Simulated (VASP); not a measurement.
# NbC (Niobocarbide) with PBE + D3(BJ): from relaxation to properties, part 2 of 4

Aim: relax NbC (Niobocarbide), then compute properties on the relaxed cell. The start is a cell from a database of measured crystal structures.

VASP 6.6.1; PBE with D3(BJ); plane waves and PAW (Nb_sv, C).

Still holding for the runs below: This run has no spin polarisation. Its electron count is odd, so without a moment it is a metal by construction. The k-mesh is coarse for a metal.

So far. Step 2 (Full relaxation (PBE + D3(BJ))): It ends with forces that vanish by symmetry and a pressure of -0.04 GPa. The volume lies -1.4 % from that of the database's start, which holds the thermal and zero-point expansion of its experiment. Step 3 (Second relaxation): It ends with forces that vanish by symmetry and a pressure of -0.05 GPa. The volume moved by under 0.01 %: the run met its threshold at the first step.

### 4. Density, ELF and potential (PBE + D3(BJ))

A single point on the relaxed cell gives a clean self-consistent state, with density, ELF and potential written out.

INCAR reads:

```
SYSTEM = NbC
PREC = Accurate
ENCUT = 520
EDIFF = 1E-06
NELM = 100
ISMEAR = 0
SIGMA = 0.05
LREAL = .FALSE.
ALGO = Normal
GGA = PE
IVDW = 12
NBANDS = 14
LASPH = .TRUE.
LORBIT = 11
LWAVE = .FALSE.
LCHARG = .TRUE.
ISIF = 2
LELF = .TRUE.
LVHAR = .TRUE.
```

POSCAR reads:

```
NbC
1.0
    0.0000000000      2.2237787478      2.2237787478
    2.2237787478      0.0000000000      2.2237787478
    2.2237787478      2.2237787478      0.0000000000
Nb C
1 1
Direct
    0.0000000000      0.0000000000      0.0000000000
    0.5000000000      0.5000000000      0.5000000000
```

KPOINTS reads:

```
Automatic mesh
0
Gamma
7 7 7
0 0 0
```

PAW data sets: Nb_sv and C (PBE family, release 64).

Launch:

```
> mpirun -np 2 vasp_std
```

The program printed:

```text
[banner, memory and clock lines left out]
running    2 mpi-ranks, on    1 nodes
 distrk:  each k-point on    2 cores,    1 groups
 distr:  one band on    1 cores,    2 groups

 POSCAR found type information on POSCAR NbC
 POSCAR found :  2 types and       2 ions
 LDA part: xc-table for (Slater+PW92), standard interpolation
 POSCAR, INCAR and KPOINTS ok, starting setup
 FFT: planning ... GRIDC
 FFT: planning ... GRID_SOFT
 FFT: planning ... GRID
 WAVECAR not read
 entering main loop
       N       E                     dE             d eps       ncg     rms          rms(c)
[... 1 cycle as in an earlier step ...]
DAV:   2    -0.170858747037E+02   -0.15798E+03   -0.15067E+03   668   0.423E+02
DAV:   3    -0.239795915304E+02   -0.68937E+01   -0.67537E+01   854   0.766E+01
DAV:   4    -0.242723962595E+02   -0.29280E+00   -0.29240E+00   732   0.139E+01
DAV:   5    -0.242792602891E+02   -0.68640E-02   -0.68617E-02   884   0.195E+00    0.132E+01
DAV:   6    -0.206170085761E+02    0.36623E+01   -0.96538E+00   842   0.329E+01    0.354E+00
DAV:   7    -0.205351317372E+02    0.81877E-01   -0.50271E-01   700   0.785E+00    0.244E+00
DAV:   8    -0.205390524091E+02   -0.39207E-02   -0.16474E-01   896   0.418E+00    0.151E+00
DAV:   9    -0.205290579802E+02    0.99944E-02   -0.32896E-02   736   0.184E+00    0.315E-01
DAV:  10    -0.205295769094E+02   -0.51893E-03   -0.14310E-03   724   0.452E-01    0.369E-02
DAV:  11    -0.205295482606E+02    0.28649E-04   -0.10598E-04   730   0.934E-02    0.119E-02
DAV:  12    -0.205295470386E+02    0.12220E-05   -0.58607E-06   798   0.279E-02    0.286E-03
DAV:  13    -0.205295469072E+02    0.13142E-06   -0.11599E-07   430   0.519E-03
   1 F= -.21523504E+02 E0= -.21522491E+02  d E =-.202670E-02
```

Elapsed: 7.2 s, on 2 MPI ranks of Intel Xeon Platinum 8488C (Sapphire Rapids), shared host; peak memory 0.25 GiB; 10 s of CPU time.

Parts of OUTCAR (step 4):

```text
The static configuration has the point symmetry O_h .

 Found     20 irreducible k-points:

   NELECT =      17.0000    total number of electrons

 E-fermi :  12.9108

 Edisp (eV)   -0.99396

 POSITION                                       TOTAL-FORCE (eV/Angst)
 -----------------------------------------------------------------------------------
      0.00000      0.00000      0.00000        -0.000000     -0.000000      0.000000
      2.22378      2.22378      2.22378         0.000000      0.000000     -0.000000
 -----------------------------------------------------------------------------------
    total drift:                                0.000000     -0.000000     -0.000000

  FREE ENERGIE OF THE ION-ELECTRON SYSTEM (eV)
  ---------------------------------------------------
  free  energy   TOTEN  =       -21.5235043265 eV

  energy  without entropy=      -21.5214776249  energy(sigma->0) =      -21.52249098

[... 17 parts as in an earlier step ...]
```

This step gave:

- SCF cycles: 13

Valence electrons inside each PAW sphere by angular momentum. Sphere charges, by row:

```
atom  s (e)  p (e)  d (e)  tot (e)
 Nb1  2.169  6.091  2.399    10.66
  C2  0.881  1.551      0    2.432
```

ELF in the ac plane of the conventional cell at fractional y = 0.000, with atoms of Nb and C within 0.2 Å of it. It is the smooth field of the valence electrons, not physical close to the nuclei.

Values, 14 rows by 14 columns, each cell a mean:
```
0.69 0.71 0.57 0.28 0.57 0.72 0.40 0.28 0.62 0.72 0.36 0.39 0.68 0.70
0.69 0.65 0.39 0.22 0.53 0.75 0.72 0.71 0.76 0.68 0.34 0.26 0.55 0.68
0.42 0.33 0.19 0.22 0.40 0.53 0.57 0.58 0.56 0.47 0.29 0.18 0.26 0.39
0.36 0.35 0.33 0.27 0.22 0.22 0.28 0.29 0.26 0.21 0.23 0.29 0.34 0.36
0.72 0.71 0.61 0.33 0.19 0.39 0.57 0.60 0.50 0.28 0.21 0.47 0.68 0.72
0.52 0.70 0.71 0.35 0.33 0.65 0.71 0.70 0.69 0.50 0.26 0.56 0.76 0.62
0.11 0.52 0.72 0.36 0.42 0.69 0.69 0.67 0.70 0.60 0.29 0.58 0.71 0.28
0.28 0.62 0.72 0.36 0.39 0.68 0.70 0.69 0.71 0.57 0.28 0.57 0.72 0.40
0.71 0.76 0.68 0.34 0.26 0.55 0.68 0.69 0.65 0.39 0.22 0.53 0.75 0.72
0.58 0.56 0.47 0.29 0.18 0.26 0.39 0.42 0.33 0.19 0.22 0.40 0.53 0.57
0.29 0.26 0.21 0.23 0.29 0.34 0.36 0.36 0.35 0.33 0.27 0.22 0.22 0.28
0.60 0.50 0.28 0.21 0.47 0.68 0.72 0.72 0.71 0.61 0.33 0.19 0.39 0.57
0.70 0.69 0.50 0.26 0.56 0.76 0.62 0.52 0.70 0.71 0.35 0.33 0.65 0.71
0.67 0.70 0.60 0.29 0.58 0.71 0.28 0.11 0.52 0.72 0.36 0.42 0.69 0.69
```
Columns run along a (4.4 Å), rows up along c (4.4 Å), edges of the conventional cell, whose origin can differ from the input's. Atoms in or near the plane, at fractional coordinates: Nb at (0.00, 0.00), Nb at (0.50, 0.50), C at (0.50, 0.00), C at (0.00, 0.50).

Electrostatic potential energy in the ac plane of the conventional cell at fractional y = 0.000, with atoms of Nb and C within 0.2 Å of it. With pseudopotentials it is smooth inside the atoms' cores, unlike the true potential.

Ten even steps from '0' (-75 eV) to '9' (-1 eV), each cell a mean:
```
00489645489620
13699966899842
67999999999986
99999988899999
89999643579998
46997300158984
84896100038965
54896200048964
68998421369996
99999866799999
88999999999998
35799988999964
01589844699730
00389658489610
```
Columns run along a (4.4 Å; values clipped at the 3rd and 97th percentile), rows up along c (4.4 Å), edges of the conventional cell, whose origin can differ from the input's. Atoms in or near the plane, at fractional coordinates: Nb at (0.00, 0.00), Nb at (0.50, 0.50), C at (0.50, 0.00), C at (0.00, 0.50).

Valence density in the ac plane of the conventional cell at fractional y = 0.000, with atoms of Nb and C within 0.2 Å of it. It is the smooth field of the valence electrons, not physical close to the nuclei.

Values in e/Å³, 14 rows by 14 columns, each cell a mean:
```
6.3 4.6 1.9 0.6 0.6 1.2 1.6 1.6 1.5 0.9 0.5 1.0 3.2 5.7
3.6 2.4 1.0 0.4 0.4 0.8 1.2 1.3 1.0 0.6 0.4 0.6 1.6 3.2
1.2 0.8 0.4 0.3 0.3 0.4 0.6 0.7 0.5 0.4 0.3 0.3 0.6 1.0
0.6 0.5 0.3 0.2 0.3 0.4 0.6 0.7 0.5 0.3 0.2 0.3 0.4 0.5
0.9 0.7 0.5 0.3 0.4 1.0 1.9 2.2 1.4 0.6 0.3 0.4 0.6 0.9
1.6 1.3 0.7 0.5 0.8 2.4 4.6 5.1 3.6 1.4 0.5 0.5 1.0 1.5
1.5 1.6 0.9 0.6 1.2 3.6 6.3 7.0 5.1 2.2 0.7 0.7 1.3 1.6
1.6 1.5 0.9 0.5 1.0 3.2 5.7 6.3 4.6 1.9 0.6 0.6 1.2 1.6
1.3 1.0 0.6 0.4 0.6 1.6 3.2 3.6 2.4 1.0 0.4 0.4 0.8 1.2
0.7 0.5 0.4 0.3 0.3 0.6 1.0 1.2 0.8 0.4 0.3 0.3 0.4 0.6
0.7 0.5 0.3 0.2 0.3 0.4 0.5 0.6 0.5 0.3 0.2 0.3 0.4 0.6
2.2 1.4 0.6 0.3 0.4 0.6 0.9 0.9 0.7 0.5 0.3 0.4 1.0 1.9
5.1 3.6 1.4 0.5 0.5 1.0 1.5 1.6 1.3 0.7 0.5 0.8 2.4 4.6
7.0 5.1 2.2 0.7 0.7 1.3 1.6 1.5 1.6 0.9 0.6 1.2 3.6 6.3
```
Columns run along a (4.4 Å), rows up along c (4.4 Å), edges of the conventional cell, whose origin can differ from the input's. Atoms in or near the plane, at fractional coordinates: Nb at (0.00, 0.00), Nb at (0.50, 0.50), C at (0.50, 0.00), C at (0.00, 0.50).

In this run the pressure is -0.05 GPa, small enough to go on.

### 5. Band structure (PBE + D3(BJ))

The mesh alone shows little of the dispersion and can miss band extrema, so KPOINTS_OPT adds a path through the symmetry points after the self-consistent cycle.

INCAR reads:

```
SYSTEM = NbC
PREC = Accurate
ENCUT = 520
EDIFF = 1E-06
NELM = 100
ISMEAR = 0
SIGMA = 0.05
LREAL = .FALSE.
ALGO = Normal
GGA = PE
IVDW = 12
NBANDS = 20
LASPH = .TRUE.
LORBIT = 11
LWAVE = .FALSE.
LCHARG = .FALSE.
KPAR = 2
```

POSCAR is that of step 4.

KPOINTS is that of step 4.

KPOINTS_OPT reads:

```
Line mode
16
Line-mode
Reciprocal
  0.00000000   0.00000000   0.00000000 GAMMA
  0.50000000   0.00000000   0.50000000 X

  0.50000000   0.00000000   0.50000000 X
  0.50000000   0.25000000   0.75000000 W

  0.50000000   0.25000000   0.75000000 W
  0.37500000   0.37500000   0.75000000 K

  0.37500000   0.37500000   0.75000000 K
  0.00000000   0.00000000   0.00000000 GAMMA

  0.00000000   0.00000000   0.00000000 GAMMA
  0.50000000   0.50000000   0.50000000 L

  0.50000000   0.50000000   0.50000000 L
  0.62500000   0.25000000   0.62500000 U

  0.62500000   0.25000000   0.62500000 U
  0.50000000   0.25000000   0.75000000 W

  0.50000000   0.25000000   0.75000000 W
  0.50000000   0.50000000   0.50000000 L

  0.50000000   0.50000000   0.50000000 L
  0.37500000   0.37500000   0.75000000 K

  0.62500000   0.25000000   0.62500000 U
  0.50000000   0.00000000   0.50000000 X
```

Launch:

```
> mpirun -np 2 vasp_std
```

The program printed:

```text
[... set-up lines as in an earlier step ...]
 entering main loop
       N       E                     dE             d eps       ncg     rms          rms(c)
DAV:   1     0.148436721561E+03    0.14844E+03   -0.83160E+03   800   0.844E+02
DAV:   2    -0.181591199236E+02   -0.16660E+03   -0.15610E+03   820   0.312E+02
DAV:   3    -0.240274709179E+02   -0.58684E+01   -0.57437E+01  1192   0.594E+01
DAV:   4    -0.242730575494E+02   -0.24559E+00   -0.24492E+00  1136   0.993E+00
DAV:   5    -0.242793063180E+02   -0.62488E-02   -0.62482E-02  1096   0.147E+00    0.132E+01
DAV:   6    -0.206054821266E+02    0.36738E+01   -0.47438E+00  1264   0.230E+01    0.356E+00
DAV:   7    -0.205380678430E+02    0.67414E-01   -0.54551E-01  1048   0.570E+00    0.249E+00
DAV:   8    -0.205411699858E+02   -0.31021E-02   -0.11075E-01  1280   0.326E+00    0.176E+00
DAV:   9    -0.205296792795E+02    0.11491E-01   -0.15822E-02  1176   0.134E+00    0.284E-01
DAV:  10    -0.205295659829E+02    0.11330E-03   -0.11212E-03  1040   0.280E-01    0.800E-02
DAV:  11    -0.205295484743E+02    0.17509E-04   -0.55200E-05  1220   0.662E-02    0.241E-02
DAV:  12    -0.205295466768E+02    0.17975E-05   -0.24430E-06   992   0.128E-02    0.358E-03
DAV:  13    -0.205295468627E+02   -0.18590E-06   -0.10571E-07   528   0.414E-03
   1 F= -.21523504E+02 E0= -.21522491E+02  d E =-.202684E-02
 Start KPOINTS_OPT (optional k-point list driver)
k-point batch [1-20\160]
       N       E                     dE             ncg
DAV:   1     0.502714539372E+03   -0.92088E+04      800
DAV:   2    -0.257152070021E+04   -0.30742E+04      824
DAV:   3    -0.267526501303E+04   -0.10374E+03     1208
DAV:   4    -0.267796430823E+04   -0.26993E+01     1024
DAV:   5    -0.267802815342E+04   -0.63845E-01     1124
DAV:   6    -0.267802945106E+04   -0.12976E-02     1080
DAV:   7    -0.267802946681E+04   -0.15751E-04     1056
DAV:   8    -0.267802946694E+04   -0.12792E-06      756
[...]
k-point batch [141-160\160]
       N       E                     dE             ncg
DAV:   1     0.331090883956E+03   -0.15058E+05      800
DAV:   2    -0.266491489466E+04   -0.29960E+04      832
DAV:   3    -0.276286361373E+04   -0.97949E+02     1252
DAV:   4    -0.276559459975E+04   -0.27310E+01      968
DAV:   5    -0.276567895020E+04   -0.84350E-01     1220
DAV:   6    -0.276567992939E+04   -0.97919E-03      996
DAV:   7    -0.276567996992E+04   -0.40536E-04     1144
DAV:   8    -0.276567997219E+04   -0.22696E-05      788
DAV:   9    -0.276567997236E+04   -0.16969E-06      740
```

The job ended after 18 s (2 MPI ranks; peak memory 0.28 GiB).

Parts of OUTCAR (step 5):

```text
   k-points           NKPTS =     20   k-points in BZ     NKDIM =     20   number of bands    NBANDS=     20

   NELECT =      17.0000    total number of electrons

 E-fermi :  12.9107

 k-point     1 :       0.0000    0.0000    0.0000
  band No.  band energies     occupation
    ...
      7      11.4518      2.00000
      8      11.4518      2.00000
      9      12.5837      2.00000
     10      12.5837      2.00000
     11      12.5837      2.00000
     12      13.1513      0.00000
     13      13.1513      0.00000
     14      20.6019      0.00000
     15      22.7912      0.00000
     16      35.2582      0.00000
    ...

 Edisp (eV)   -0.99396

  Total      -0.00422    -0.00422    -0.00422     0.00000     0.00000    -0.00000
  in kB      -0.30777    -0.30777    -0.30777     0.00000     0.00000    -0.00000
  external pressure =       -0.31 kB  Pullay stress =        0.00 kB

  FREE ENERGIE OF THE ION-ELECTRON SYSTEM (eV)
  ---------------------------------------------------
  free  energy   TOTEN  =       -21.5235042820 eV

  energy  without entropy=      -21.5214774448  energy(sigma->0) =      -21.52249086

[... 8 parts as in an earlier step ...]

[... 9 further parts left out ...]
```

Spin-orbit coupling is off here; it would split degenerate levels.

Numbers from this step:

```yaml
bands: 20
pressure: -0.03078 GPa
```

The electronic bands at the labelled points (eV, zero at the Fermi level; # counts the bands kept):

```
          point     #1     #2     #3     #4     #5     #6    #7
              Γ  -1.46  -1.46  -1.46  -0.33  -0.33  -0.33  0.24
0.53 of the way  -5.58  -3.31  -2.20  -2.20   1.09   2.91  2.91
              X  -4.38  -3.96  -1.41  -1.41   1.91   3.18  3.18
0.53 of the way  -4.56  -4.21  -3.56  -0.34   2.81   3.19  3.81
              W  -4.80  -4.53  -4.53   1.46   1.46   3.19  5.18
0.47 of the way  -5.11  -4.41  -4.14   0.40   2.15   3.26  5.23
              K  -5.33  -4.34  -3.65  -0.42   2.42   3.38  5.57
0.53 of the way  -5.30  -4.42  -3.92  -0.34   1.51   1.89  3.41
              Γ  -1.46  -1.46  -1.46  -0.33  -0.33  -0.33  0.24
0.47 of the way  -4.56  -3.80  -3.80  -0.05  -0.05   0.95  4.92
              L  -7.76  -5.31  -5.31   2.06   2.06   3.53  5.71
0.47 of the way  -6.97  -4.84  -4.84   1.18   2.02   3.13  6.89
              U  -5.33  -4.34  -3.65  -0.42   2.42   3.38  5.57
0.53 of the way  -5.11  -4.41  -4.14   0.40   2.15   3.26  5.23
              W  -4.80  -4.53  -4.53   1.46   1.46   3.19  5.18
0.47 of the way  -6.48  -4.69  -4.58   1.25   1.55   3.17  6.61
              L  -7.76  -5.31  -5.31   2.06   2.06   3.53  5.71
0.47 of the way  -6.97  -4.84  -4.84   1.18   2.02   3.13  6.89
              K  -5.33  -4.34  -3.65  -0.42   2.42   3.38  5.57
      jump to U  -5.33  -4.34  -3.65  -0.42   2.42   3.38  5.57
0.47 of the way  -4.60  -4.10  -2.43  -1.25   2.95   3.27  3.36
              X  -4.38  -3.96  -1.41  -1.41   1.91   3.18  3.18
```

Of the projections kept (Nb, C), the largest for each band there; the rest of the weight can lie on other orbitals:

```
point       #1       #2       #3       #4       #5       #6       #7
    Γ  Nb 1.00  Nb 1.00  Nb 1.00   C 0.96   C 0.96   C 0.96  Nb 1.00
    X  Nb 1.00   C 0.65   C 0.85   C 0.85  Nb 1.00  Nb 1.00  Nb 1.00
    W  Nb 0.53  Nb 0.63  Nb 0.63  Nb 0.67  Nb 0.67  Nb 1.00  Nb 0.91
    K  Nb 0.67  Nb 0.51  Nb 0.53  Nb 0.67  Nb 1.00  Nb 0.83  Nb 0.78
    Γ  Nb 1.00  Nb 1.00  Nb 1.00   C 0.96   C 0.96   C 0.96  Nb 1.00
    L  Nb 0.63  Nb 0.62  Nb 0.62  Nb 0.97  Nb 0.97  Nb 0.77  Nb 0.55
```

The electronic bands as a text plot (rows in eV, shown from -7.8 to 8.0 only):

```
    7.7 |                 *  *              *        *     *
    7.0 |      **                      **   **       **   ***
    6.4 |     *  ***     *    *            * **     *  * *  * ***
    5.7 |    *      ******            *  **   ******    *    *
    5.0 |   *        ***  *    *                ***
    4.4 |           *      **        *                        *
    3.7 |  *                 *            *             **
    3.1 | *  **************** * *        * *************  *******
    2.4 |   *     * *  ***  ** *    *   *     ***           ***
    1.8 |      ***   **   ** ** *      *******   **  *******    *
    1.1 |* * **      **   **  ** * *  **    *    * ***     *
    0.4 |****       *  * *  *  **** ***      *              *
   -0.2 |*              *    *  **** *        ***            *
   -0.9 |*         *          ** * **                         *
   -1.5 |*     ****             ****                           **
   -2.2 | *****   *             *  *                           *
   -2.8 | * *      *            *   *                         *
   -3.5 |  * **         *     **     *         *             *
   -4.1 |      ******* **** ****     **      ***** **       *****
   -4.8 |   *  *   *****  *****       ***  ***   ******   *** **
   -5.5 |    **         **               ***  ***  *   ***   *
   -6.1 |                 *  *         *     *      *       *
   -6.8 |                  **           *   *        *     *
   -7.4 |                                ***          *****
         Γ       X    W  K        Γ      L     U  W     L   K|U X
```

There is no gap at this level.

[end of part 2 of 4]

[Lines on the potential files, build, host, timing and source positions are cut from VASP's logs without a mark.]

[Logs are printed without paths, hosts, clocks, repeated set-up lines and the standing remarks that a program may print on its own settings, such as how far it seeks lower states.]

[Hosts, paths, dates, database ids (printed as entryN), source tags and the programs' standing remarks are cut or masked in the printed files.]

[A measured line is paired with the nearest computed mode of its activity, which favours agreement.]

[In band tables of VASP the shares of atoms and orbitals are scaled to a sum of 1 inside the atoms' spheres.]
